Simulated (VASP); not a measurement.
# Tb: a series over U, part 2 of 3

Wanted: how far the results for Tb hang on the Hubbard correction. The start is a cell from a database of measured crystal structures.

VASP 6.6.1, plane waves and PAW; the level of theory is named at each step.

So far, largest spin moment in the PAW sphere (μB): step 2 (series over U, start order fm, U 0) 6.06.

## Step 4: Series over U, start order fm, U 1

This step: r2SCAN, DFT+U (Tb f 1 eV), spin-polarised from a ferromagnetic start; plane waves and PAW (Tb) (VASP 6.6.1).

Contents of INCAR:

```
SYSTEM = Tb
PREC = Accurate
ENCUT = 410
EDIFF = 1E-06
NELM = 150
ISMEAR = 0
SIGMA = 0.05
LREAL = .FALSE.
ALGO = Normal
METAGGA = R2SCAN
LASPH = .TRUE.
NBANDS = 30
ISPIN = 2
MAGMOM = 6 6
LDAU = .TRUE.
LDAUTYPE = 2
LDAUL = 3
LDAUU = 1
LDAUJ = 0
LDAUPRINT = 1
LMAXMIX = 6
AMIX = 0.2
BMIX = 1E-04
AMIX_MAG = 0.8
BMIX_MAG = 1E-04
LORBIT = 11
LWAVE = .FALSE.
LCHARG = .FALSE.
NEDOS = 1200
```

Contents of POSCAR:

```
Tb
1.0
    3.6010000000      0.0000000000      0.0000000000
   -1.8005000000      3.1185574790      0.0000000000
    0.0000000000      0.0000000000      5.6936000000
Tb
2
Direct
    0.6666666667      0.3333333333      0.7500000000
    0.3333333333      0.6666666667      0.2500000000
```

Contents of KPOINTS:

```
Automatic mesh
0
Gamma
6 6 3
0 0 0
```

Potentials, in the order of the species: Tb (PBE family, release 64).

Command:

```
> mpirun -np 1 vasp_std
```

What it wrote:

```text
[... set-up lines as in an earlier step ...]
 entering main loop
       N       E                     dE             d eps       ncg     rms          rms(c)
DAV:   1     0.197123521831E+03    0.19712E+03   -0.11939E+04  2286   0.482E+03
DAV:   2    -0.331039387531E+02   -0.23023E+03   -0.20621E+03  2224   0.426E+02
DAV:   3    -0.783633401590E+02   -0.45259E+02   -0.43512E+02  2636   0.160E+02
DAV:   4    -0.864770379246E+02   -0.81137E+01   -0.80083E+01  3304   0.599E+01
[...]
DAV:  66    -0.773988164782E+02   -0.51984E-06   -0.10840E-05  2218   0.409E-02    0.140E-01
DAV:  67    -0.773988138659E+02    0.26123E-05   -0.21362E-06  1808   0.118E-02    0.168E-01
DAV:  68    -0.773988144611E+02   -0.59527E-06   -0.11246E-06  1486   0.878E-03
   1 F= -.77398814E+02 E0= -.77397837E+02  d E =-.195401E-02  mag=    13.7160
```

It took 8.2 min on 1 MPI rank of Intel Xeon Platinum 8259CL at 2.50GHz (Skylake/Cascade Lake), shared host; peak memory 0.21 GiB.

OUTCAR, selected parts (step 4):

```text
  Total       -0.0772746     -0.0772746      1.0489857      0.0000000      0.0000000     -0.0000000
  in kB       -1.9363487     -1.9363487     26.2855050      0.0000000      0.0000000     -0.0000000
  external PRESSURE =       7.4709359 kB  Pullay stress =       0.0000000 kB

  FREE ENERGIE OF THE ION-ELECTRON SYSTEM (eV)
  ---------------------------------------------------
  free  energy   TOTEN  =       -77.3988144611 eV

  energy  without entropy=      -77.3968604466  energy(sigma->0) =      -77.39783745

 magnetization (x)
# of ion       s       p       d       f       tot
--------------------------------------------------
    1        0.004  -0.039   0.257   5.916   6.138
    2        0.004  -0.039   0.257   5.916   6.138
--------------------------------------------------
tot          0.009  -0.079   0.514  11.832  12.276

[... 3 parts as in an earlier step ...]

[... 1 further part left out ...]
[key lines of the parts left out:]
E-fermi :   2.9711
```

DFT+U on an f shell has many metastable occupations, and no search among them was made.

Energy at zero smearing: -77.39784 eV.

## Step 5: Series over U, start order AFM, U 1

This step: r2SCAN, DFT+U (Tb f 1 eV), spin-polarised from an antiferromagnetic start; plane waves and PAW (Tb) (VASP 6.6.1).

INCAR: that of step 4 with these lines changed.

```diff
@@ -13,3 +13,3 @@
 ISPIN = 2
-MAGMOM = 6 6
+MAGMOM = 6 -6
 LDAU = .TRUE.
```

POSCAR is that of step 4.

KPOINTS is that of step 4.

Command:

```
> mpirun -np 1 vasp_std
```

What it wrote:

```text
[... set-up lines as in an earlier step ...]
 entering main loop
       N       E                     dE             d eps       ncg     rms          rms(c)
DAV:   1     0.189491592375E+03    0.18949E+03   -0.11853E+04  2336   0.471E+03
DAV:   2    -0.340403078423E+02   -0.22353E+03   -0.20647E+03  2088   0.440E+02
DAV:   3    -0.781017020798E+02   -0.44061E+02   -0.42605E+02  2548   0.162E+02
DAV:   4    -0.870251298710E+02   -0.89234E+01   -0.88674E+01  3334   0.598E+01
[...]
DAV:  41    -0.773771495560E+02    0.46831E-05   -0.85691E-06  2268   0.358E-02    0.297E-02
DAV:  42    -0.773771586595E+02   -0.91035E-05   -0.57201E-06  1940   0.433E-02    0.215E-02
DAV:  43    -0.773771588554E+02   -0.19591E-06   -0.14352E-06   986   0.262E-02
   1 F= -.77377159E+02 E0= -.77375562E+02  d E =-.319275E-02  mag=     0.0000
```

Run time: 5.3 min. Hardware: 1 MPI rank; peak memory 0.21 GiB.

From OUTCAR (step 5):

```text
  Total       -0.2568390     -0.2568390      0.1356334      0.0000000      0.0000000      0.0000000
  in kB       -6.4358767     -6.4358767      3.3987046      0.0000000      0.0000000      0.0000000
  external PRESSURE =      -3.1576829 kB  Pullay stress =       0.0000000 kB

 POSITION                                       TOTAL-FORCE (eV/Angst)
 -----------------------------------------------------------------------------------
      1.80050      1.03952      4.27020         0.000000      0.000000      0.000000
     -0.00000      2.07904      1.42340        -0.000000     -0.000000      0.000000
 -----------------------------------------------------------------------------------
    total drift:                               -0.000000      0.000000     -0.000000

  FREE ENERGIE OF THE ION-ELECTRON SYSTEM (eV)
  ---------------------------------------------------
  free  energy   TOTEN  =       -77.3771588554 eV

  energy  without entropy=      -77.3739661071  energy(sigma->0) =      -77.37556248

 magnetization (x)
# of ion       s       p       d       f       tot
--------------------------------------------------
    1        0.005  -0.061   0.219   5.914   6.078
    2       -0.005   0.061  -0.219  -5.914  -6.078
--------------------------------------------------
tot          0.000   0.000   0.000   0.000   0.000

[... 2 parts as in an earlier step ...]

[... 1 further part left out ...]
[key lines of the parts left out:]
E-fermi :   2.9957
```

Spin moment in the PAW sphere by atom:

```
atom  spin moment in the PAW sphere (μB)
 Tb1                                6.08
 Tb2                               -6.08
```

Energy at zero smearing: -77.37556 eV.

The run ends at a pressure of -0.32 GPa.

## Step 6: Series over U, start order fm, U 2

This step: r2SCAN, DFT+U (Tb f 2 eV), spin-polarised from a ferromagnetic start; plane waves and PAW (Tb) (VASP 6.6.1).

INCAR: that of step 5 with these lines changed.

```diff
@@ -13,3 +13,3 @@
 ISPIN = 2
-MAGMOM = 6 -6
+MAGMOM = 6 6
 LDAU = .TRUE.
@@ -17,3 +17,3 @@
 LDAUL = 3
-LDAUU = 1
+LDAUU = 2
 LDAUJ = 0
```

POSCAR is that of step 5.

KPOINTS is that of step 5.

Command:

```
> mpirun -np 1 vasp_std
```

What it wrote:

```text
[... set-up lines as in an earlier step ...]
 entering main loop
       N       E                     dE             d eps       ncg     rms          rms(c)
DAV:   1     0.199622935193E+03    0.19962E+03   -0.11946E+04  2286   0.484E+03
DAV:   2    -0.316082093728E+02   -0.23123E+03   -0.20733E+03  2254   0.432E+02
DAV:   3    -0.770432571332E+02   -0.45435E+02   -0.43713E+02  2630   0.160E+02
DAV:   4    -0.849195966067E+02   -0.78763E+01   -0.77980E+01  3298   0.587E+01
[...]
DAV:  60    -0.772844511789E+02   -0.99267E-05   -0.39159E-06  2050   0.146E-02    0.164E-01
DAV:  61    -0.772844560777E+02   -0.48989E-05   -0.27222E-06  1750   0.136E-02    0.124E-01
DAV:  62    -0.772844558054E+02    0.27233E-06   -0.56908E-07  1198   0.818E-03
   1 F= -.77284456E+02 E0= -.77283328E+02  d E =-.225548E-02  mag=    13.7270
```

It took 8.4 min on 1 MPI rank; peak memory 0.21 GiB.

Parts of OUTCAR (step 6):

```text
  Total       -0.0458268     -0.0458268      1.0081555     -0.0000000      0.0000000      0.0000000
  in kB       -1.1483281     -1.1483281     25.2623809     -0.0000000      0.0000000      0.0000000
  external PRESSURE =       7.6552416 kB  Pullay stress =       0.0000000 kB

 POSITION                                       TOTAL-FORCE (eV/Angst)
 -----------------------------------------------------------------------------------
      1.80050      1.03952      4.27020        -0.000000      0.000000      0.000000
     -0.00000      2.07904      1.42340         0.000000      0.000000      0.000000
 -----------------------------------------------------------------------------------
    total drift:                               -0.000000      0.000000     -0.000000

  FREE ENERGIE OF THE ION-ELECTRON SYSTEM (eV)
  ---------------------------------------------------
  free  energy   TOTEN  =       -77.2844558054 eV

  energy  without entropy=      -77.2822003236  energy(sigma->0) =      -77.28332806

 magnetization (x)
# of ion       s       p       d       f       tot
--------------------------------------------------
    1        0.004  -0.040   0.254   5.936   6.154
    2        0.004  -0.040   0.254   5.936   6.154
--------------------------------------------------
tot          0.007  -0.080   0.508  11.872  12.307

[... 2 parts as in an earlier step ...]

[... 1 further part left out ...]
[key lines of the parts left out:]
E-fermi :   2.9829
```

Energy at zero smearing: -77.28333 eV.

The run ends at a pressure of 0.77 GPa.

## Step 7: Series over U, start order AFM, U 2

This step: r2SCAN, DFT+U (Tb f 2 eV), spin-polarised from an antiferromagnetic start; plane waves and PAW (Tb) (VASP 6.6.1).

INCAR: that of step 6 with these lines changed.

```diff
@@ -13,3 +13,3 @@
 ISPIN = 2
-MAGMOM = 6 6
+MAGMOM = 6 -6
 LDAU = .TRUE.
```

POSCAR is that of step 6.

KPOINTS is that of step 6.

Command:

```
> mpirun -np 1 vasp_std
```

What it wrote:

```text
[... set-up lines as in an earlier step ...]
 entering main loop
       N       E                     dE             d eps       ncg     rms          rms(c)
DAV:   1     0.192909655615E+03    0.19291E+03   -0.11852E+04  2328   0.472E+03
DAV:   2    -0.317364487350E+02   -0.22465E+03   -0.20753E+03  2116   0.445E+02
DAV:   3    -0.765431850138E+02   -0.44807E+02   -0.43418E+02  2522   0.164E+02
DAV:   4    -0.854677116436E+02   -0.89245E+01   -0.88630E+01  3330   0.597E+01
[...]
DAV:  55    -0.772480533047E+02   -0.11069E-04   -0.27023E-05  3072   0.711E-02    0.474E-01
DAV:  56    -0.772480446453E+02    0.86594E-05   -0.48793E-05  2664   0.114E-01    0.370E-01
DAV:  57    -0.772480452495E+02   -0.60411E-06   -0.49188E-06  2240   0.267E-02
   1 F= -.77248045E+02 E0= -.77246776E+02  d E =-.253906E-02  mag=    -0.0000
```

Wall time 7.5 min (1 MPI rank); peak memory 0.21 GiB.

Parts of OUTCAR (step 7):

```text
  Total       -0.1286815     -0.1286815      0.2400703      0.0000000      0.0000000      0.0000000
  in kB       -3.2245027     -3.2245027      6.0156869      0.0000000      0.0000000      0.0000000
  external PRESSURE =      -0.1444395 kB  Pullay stress =       0.0000000 kB

  FREE ENERGIE OF THE ION-ELECTRON SYSTEM (eV)
  ---------------------------------------------------
  free  energy   TOTEN  =       -77.2480452495 eV

  energy  without entropy=      -77.2455061862  energy(sigma->0) =      -77.24677572

 magnetization (x)
# of ion       s       p       d       f       tot
--------------------------------------------------
    1        0.006  -0.061   0.223   5.936   6.103
    2       -0.006   0.061  -0.223  -5.936  -6.103
--------------------------------------------------
tot          0.000   0.000   0.000   0.000   0.000

[... 3 parts as in an earlier step ...]

[... 1 further part left out ...]
[key lines of the parts left out:]
E-fermi :   3.0126
```

Spin moment in the PAW sphere by atom:

```
atom  spin moment in the PAW sphere (μB)
 Tb1                                6.10
 Tb2                               -6.10
```

Energy at zero smearing: -77.24678 eV.

The run ends at a pressure of -0.01 GPa.

## Step 8: Series over U, start order fm, U 5

This step: r2SCAN, DFT+U (Tb f 5 eV), spin-polarised from a ferromagnetic start; plane waves and PAW (Tb) (VASP 6.6.1).

INCAR: that of step 7 with these lines changed.

```diff
@@ -13,3 +13,3 @@
 ISPIN = 2
-MAGMOM = 6 -6
+MAGMOM = 6 6
 LDAU = .TRUE.
@@ -17,3 +17,3 @@
 LDAUL = 3
-LDAUU = 2
+LDAUU = 5
 LDAUJ = 0
```

POSCAR is that of step 7.

KPOINTS is that of step 7.

Command:

```
> mpirun -np 1 vasp_std
```

What it wrote:

```text
[... set-up lines as in an earlier step ...]
 entering main loop
       N       E                     dE             d eps       ncg     rms          rms(c)
DAV:   1     0.205627464830E+03    0.20563E+03   -0.11993E+04  2288   0.489E+03
DAV:   2    -0.263619928383E+02   -0.23199E+03   -0.20675E+03  2254   0.439E+02
DAV:   3    -0.724844352637E+02   -0.46122E+02   -0.44806E+02  2614   0.161E+02
DAV:   4    -0.805129384180E+02   -0.80285E+01   -0.79383E+01  3306   0.562E+01
[...]
DAV:   8    -0.696779505858E+02    0.22266E+01   -0.19293E+01  2758   0.620E+01    0.154E+02
DAV:   9    -0.708659011068E+02   -0.11880E+01   -0.59822E+00  2622   0.233E+01    0.134E+02
DAV:  10    -0.419958874804E+02    0.28870E+02   -0.16954E+02  2694   0.288E+02    0.183E+02
[... 130 further cycles ...]
DAV: 141    -0.740185973208E+02   -0.24306E-01   -0.14190E-02  2738   0.650E-01    0.817E+00
DAV: 142    -0.740785357312E+02   -0.59938E-01   -0.79454E-02  2384   0.150E+00    0.720E+00
DAV: 143    -0.740768497256E+02    0.16860E-02   -0.27523E-03  3036   0.356E-01    0.701E+00
DAV: 144    -0.740935364753E+02   -0.16687E-01   -0.36720E-03  2534   0.410E-01    0.673E+00
[...]
DAV: 148    -0.741446345482E+02    0.13486E-01   -0.25975E-02  2406   0.111E+00    0.720E+00
DAV: 149    -0.741579600622E+02   -0.13326E-01   -0.17087E-02  2502   0.603E-01    0.900E+00
DAV: 150    -0.741601048286E+02   -0.21448E-02   -0.59269E-03  2554   0.457E-01
 [... a notice as in an earlier step ...]

   1 F= -.74160105E+02 E0= -.74150194E+02  d E =-.198222E-01  mag=    13.5133
```

Wall time 19 min (1 MPI rank); peak memory 0.21 GiB.

From OUTCAR (step 8):

```text
atom =   1  type =  1  l = 3

 onsite density matrix

spin component  1

  0.9960  0.0000 -0.0000  0.0000  0.0000 -0.0000  0.0000
  0.0000  0.9927  0.0000 -0.0000 -0.0000  0.0000 -0.0000
 -0.0000  0.0000  0.9904 -0.0000  0.0000 -0.0000 -0.0000
  0.0000 -0.0000 -0.0000  0.9924  0.0000 -0.0000 -0.0000
  0.0000 -0.0000  0.0000  0.0000  0.9904  0.0000 -0.0000
 -0.0000  0.0000 -0.0000 -0.0000  0.0000  0.9927  0.0000
  0.0000 -0.0000 -0.0000 -0.0000 -0.0000  0.0000  0.9875

spin component  2

  0.0043 -0.0000 -0.0000 -0.0000 -0.0000  0.0000  0.0000
 -0.0000  0.4970 -0.0000  0.0000 -0.0000  0.0000  0.0000
 -0.0000 -0.0000 -0.0007  0.0000 -0.0000  0.0000  0.0000
 -0.0000  0.0000  0.0000  0.0011  0.0000 -0.0000 -0.0000
 -0.0000 -0.0000 -0.0000  0.0000 -0.0007  0.0000  0.0000
  0.0000  0.0000  0.0000 -0.0000  0.0000  0.4970 -0.0000
  0.0000  0.0000  0.0000 -0.0000  0.0000 -0.0000 -0.0037

 occupancies and eigenvectors

  o = -0.0037  v =  0.0000  0.0000  0.0000  0.0000  0.0000  0.0000  0.0000 -0.0000 -0.0000 -0.0000  0.0000 -0.0000  0.0000  1.0000      0.0000  0.0000  0.0000  0.0000  0.0000  0.0000  0.0000  0.0000  0.0000  0.0000  0.0000  0.0000  0.0000  0.0000
  o = -0.0007  v =  0.0000  0.0000  0.0000  0.0000  0.0000  0.0000  0.0000 -0.0000 -0.0000 -0.0952  0.0000 -0.9955  0.0000 -0.0000      0.0000  0.0000  0.0000  0.0000  0.0000  0.0000  0.0000  0.0000  0.0000  0.0000  0.0000  0.0000  0.0000  0.0000
  o = -0.0007  v =  0.0000  0.0000  0.0000  0.0000  0.0000  0.0000  0.0000  0.0000  0.0000  0.9955 -0.0000 -0.0952 -0.0000 -0.0000      0.0000  0.0000  0.0000  0.0000  0.0000  0.0000  0.0000  0.0000  0.0000  0.0000  0.0000  0.0000  0.0000  0.0000
  o =  0.0011  v =  0.0000  0.0000  0.0000  0.0000  0.0000  0.0000  0.0000 -0.0000  0.0000 -0.0000 -1.0000 -0.0000 -0.0000 -0.0000      0.0000  0.0000  0.0000  0.0000  0.0000  0.0000  0.0000  0.0000  0.0000  0.0000  0.0000  0.0000  0.0000  0.0000
  o =  0.0043  v =  0.0000  0.0000  0.0000  0.0000  0.0000  0.0000  0.0000 -1.0000 -0.0000  0.0000  0.0000  0.0000  0.0000 -0.0000      0.0000  0.0000  0.0000  0.0000  0.0000  0.0000  0.0000  0.0000  0.0000  0.0000  0.0000  0.0000  0.0000  0.0000
  o =  0.4970  v =  0.0000  0.0000  0.0000  0.0000  0.0000  0.0000  0.0000 -0.0000  1.0000 -0.0000  0.0000 -0.0000 -0.0014  0.0000      0.0000  0.0000  0.0000  0.0000  0.0000  0.0000  0.0000  0.0000  0.0000  0.0000  0.0000  0.0000  0.0000  0.0000
  o =  0.4970  v =  0.0000  0.0000  0.0000  0.0000  0.0000  0.0000  0.0000  0.0000  0.0014  0.0000 -0.0000  0.0000  1.0000 -0.0000      0.0000  0.0000  0.0000  0.0000  0.0000  0.0000  0.0000  0.0000  0.0000  0.0000  0.0000  0.0000  0.0000  0.0000
[...]
o =  0.9924  v = -0.0000  0.0000  0.0000 -1.0000  0.0000 -0.0000  0.0000  0.0000  0.0000  0.0000  0.0000  0.0000  0.0000  0.0000      0.0000  0.0000  0.0000  0.0000  0.0000  0.0000  0.0000  0.0000  0.0000  0.0000  0.0000  0.0000  0.0000  0.0000
  o =  0.9927  v =  0.0000 -0.0049 -0.0000 -0.0000  0.0000  1.0000 -0.0000  0.0000  0.0000  0.0000  0.0000  0.0000  0.0000  0.0000      0.0000  0.0000  0.0000  0.0000  0.0000  0.0000  0.0000  0.0000  0.0000  0.0000  0.0000  0.0000  0.0000  0.0000
  o =  0.9927  v = -0.0000  1.0000 -0.0000 -0.0000  0.0000  0.0049  0.0000  0.0000  0.0000  0.0000  0.0000  0.0000  0.0000  0.0000      0.0000  0.0000  0.0000  0.0000  0.0000  0.0000  0.0000  0.0000  0.0000  0.0000  0.0000  0.0000  0.0000  0.0000
  o =  0.9960  v =  1.0000  0.0000 -0.0000 -0.0000  0.0000 -0.0000  0.0000  0.0000  0.0000  0.0000  0.0000  0.0000  0.0000  0.0000      0.0000  0.0000  0.0000  0.0000  0.0000  0.0000  0.0000  0.0000  0.0000  0.0000  0.0000  0.0000  0.0000  0.0000

 spin component 1
 k-point     1 :       0.0000    0.0000    0.0000
  band No.  band energies     occupation
    ...
     20      -4.8212      1.00000
     21      -4.8035      1.00000
     22      -4.8032      1.00000
     23      -2.6400      1.00000
     24       0.1173      1.00000
     25       3.8430      0.00000
     26       4.4566      0.00000
     27       4.4574      0.00000
     28       4.6504      0.00000
     29       5.1261      0.00000
    ...

 k-point     2 :       0.1667   -0.0000    0.0000
  band No.  band energies     occupation
    ...
     20      -4.8133      1.00000
     21      -4.8015      1.00000
     22      -4.7959      1.00000
     23      -1.9879      1.00000
     24       0.6836      1.00000
     25       3.1774      0.00005
     26       3.4737      0.00000
     27       4.5490      0.00000
     28       5.1119      0.00000
     29       5.1883      0.00000
    ...

  Total       -5.7920291     -5.7920291     -5.6126963      0.0000000      0.0000000      0.0000000
  in kB     -145.1367832   -145.1367832   -140.6430565      0.0000000      0.0000000      0.0000000
  external PRESSURE =    -143.6388743 kB  Pullay stress =       0.0000000 kB

 POSITION                                       TOTAL-FORCE (eV/Angst)
 -----------------------------------------------------------------------------------
      1.80050      1.03952      4.27020         0.000000     -0.000000      0.000000
     -0.00000      2.07904      1.42340        -0.000000      0.000000     -0.000000
 -----------------------------------------------------------------------------------
    total drift:                               -0.000000      0.000000     -0.000000

  FREE ENERGIE OF THE ION-ELECTRON SYSTEM (eV)
  ---------------------------------------------------
  free  energy   TOTEN  =       -74.1601048286 eV

  energy  without entropy=      -74.1402826115  energy(sigma->0) =      -74.15019372

 magnetization (x)
# of ion       s       p       d       f       tot
--------------------------------------------------
    1        0.000  -0.047   0.230   5.975   6.158
    2        0.000  -0.047   0.230   5.975   6.158
--------------------------------------------------
tot          0.001  -0.093   0.460  11.949  12.316

[... 9 parts as in an earlier step ...]

[... 15 further parts left out ...]
[key lines of the parts left out:]
E-fermi :   3.0390
```

The electronic loop did not meet EDIFF within NELM cycles, so this run is left out of the comparison.

(Continued in part 3 of 3.)

[Lines on the potential files, build, host, timing and source positions are cut from VASP's logs without a mark.]

[Logs are printed without paths, hosts, clocks, repeated set-up lines and the standing remarks that a program may print on its own settings, such as how far it seeks lower states.]

[Hosts, paths, dates, database ids (printed as entryN), source tags and the programs' standing remarks are cut or masked in the printed files.]

[Runs that stopped without an error message from VASP are left out.]

[In band tables of VASP the shares of atoms and orbitals are scaled to a sum of 1 inside the atoms' spheres.]
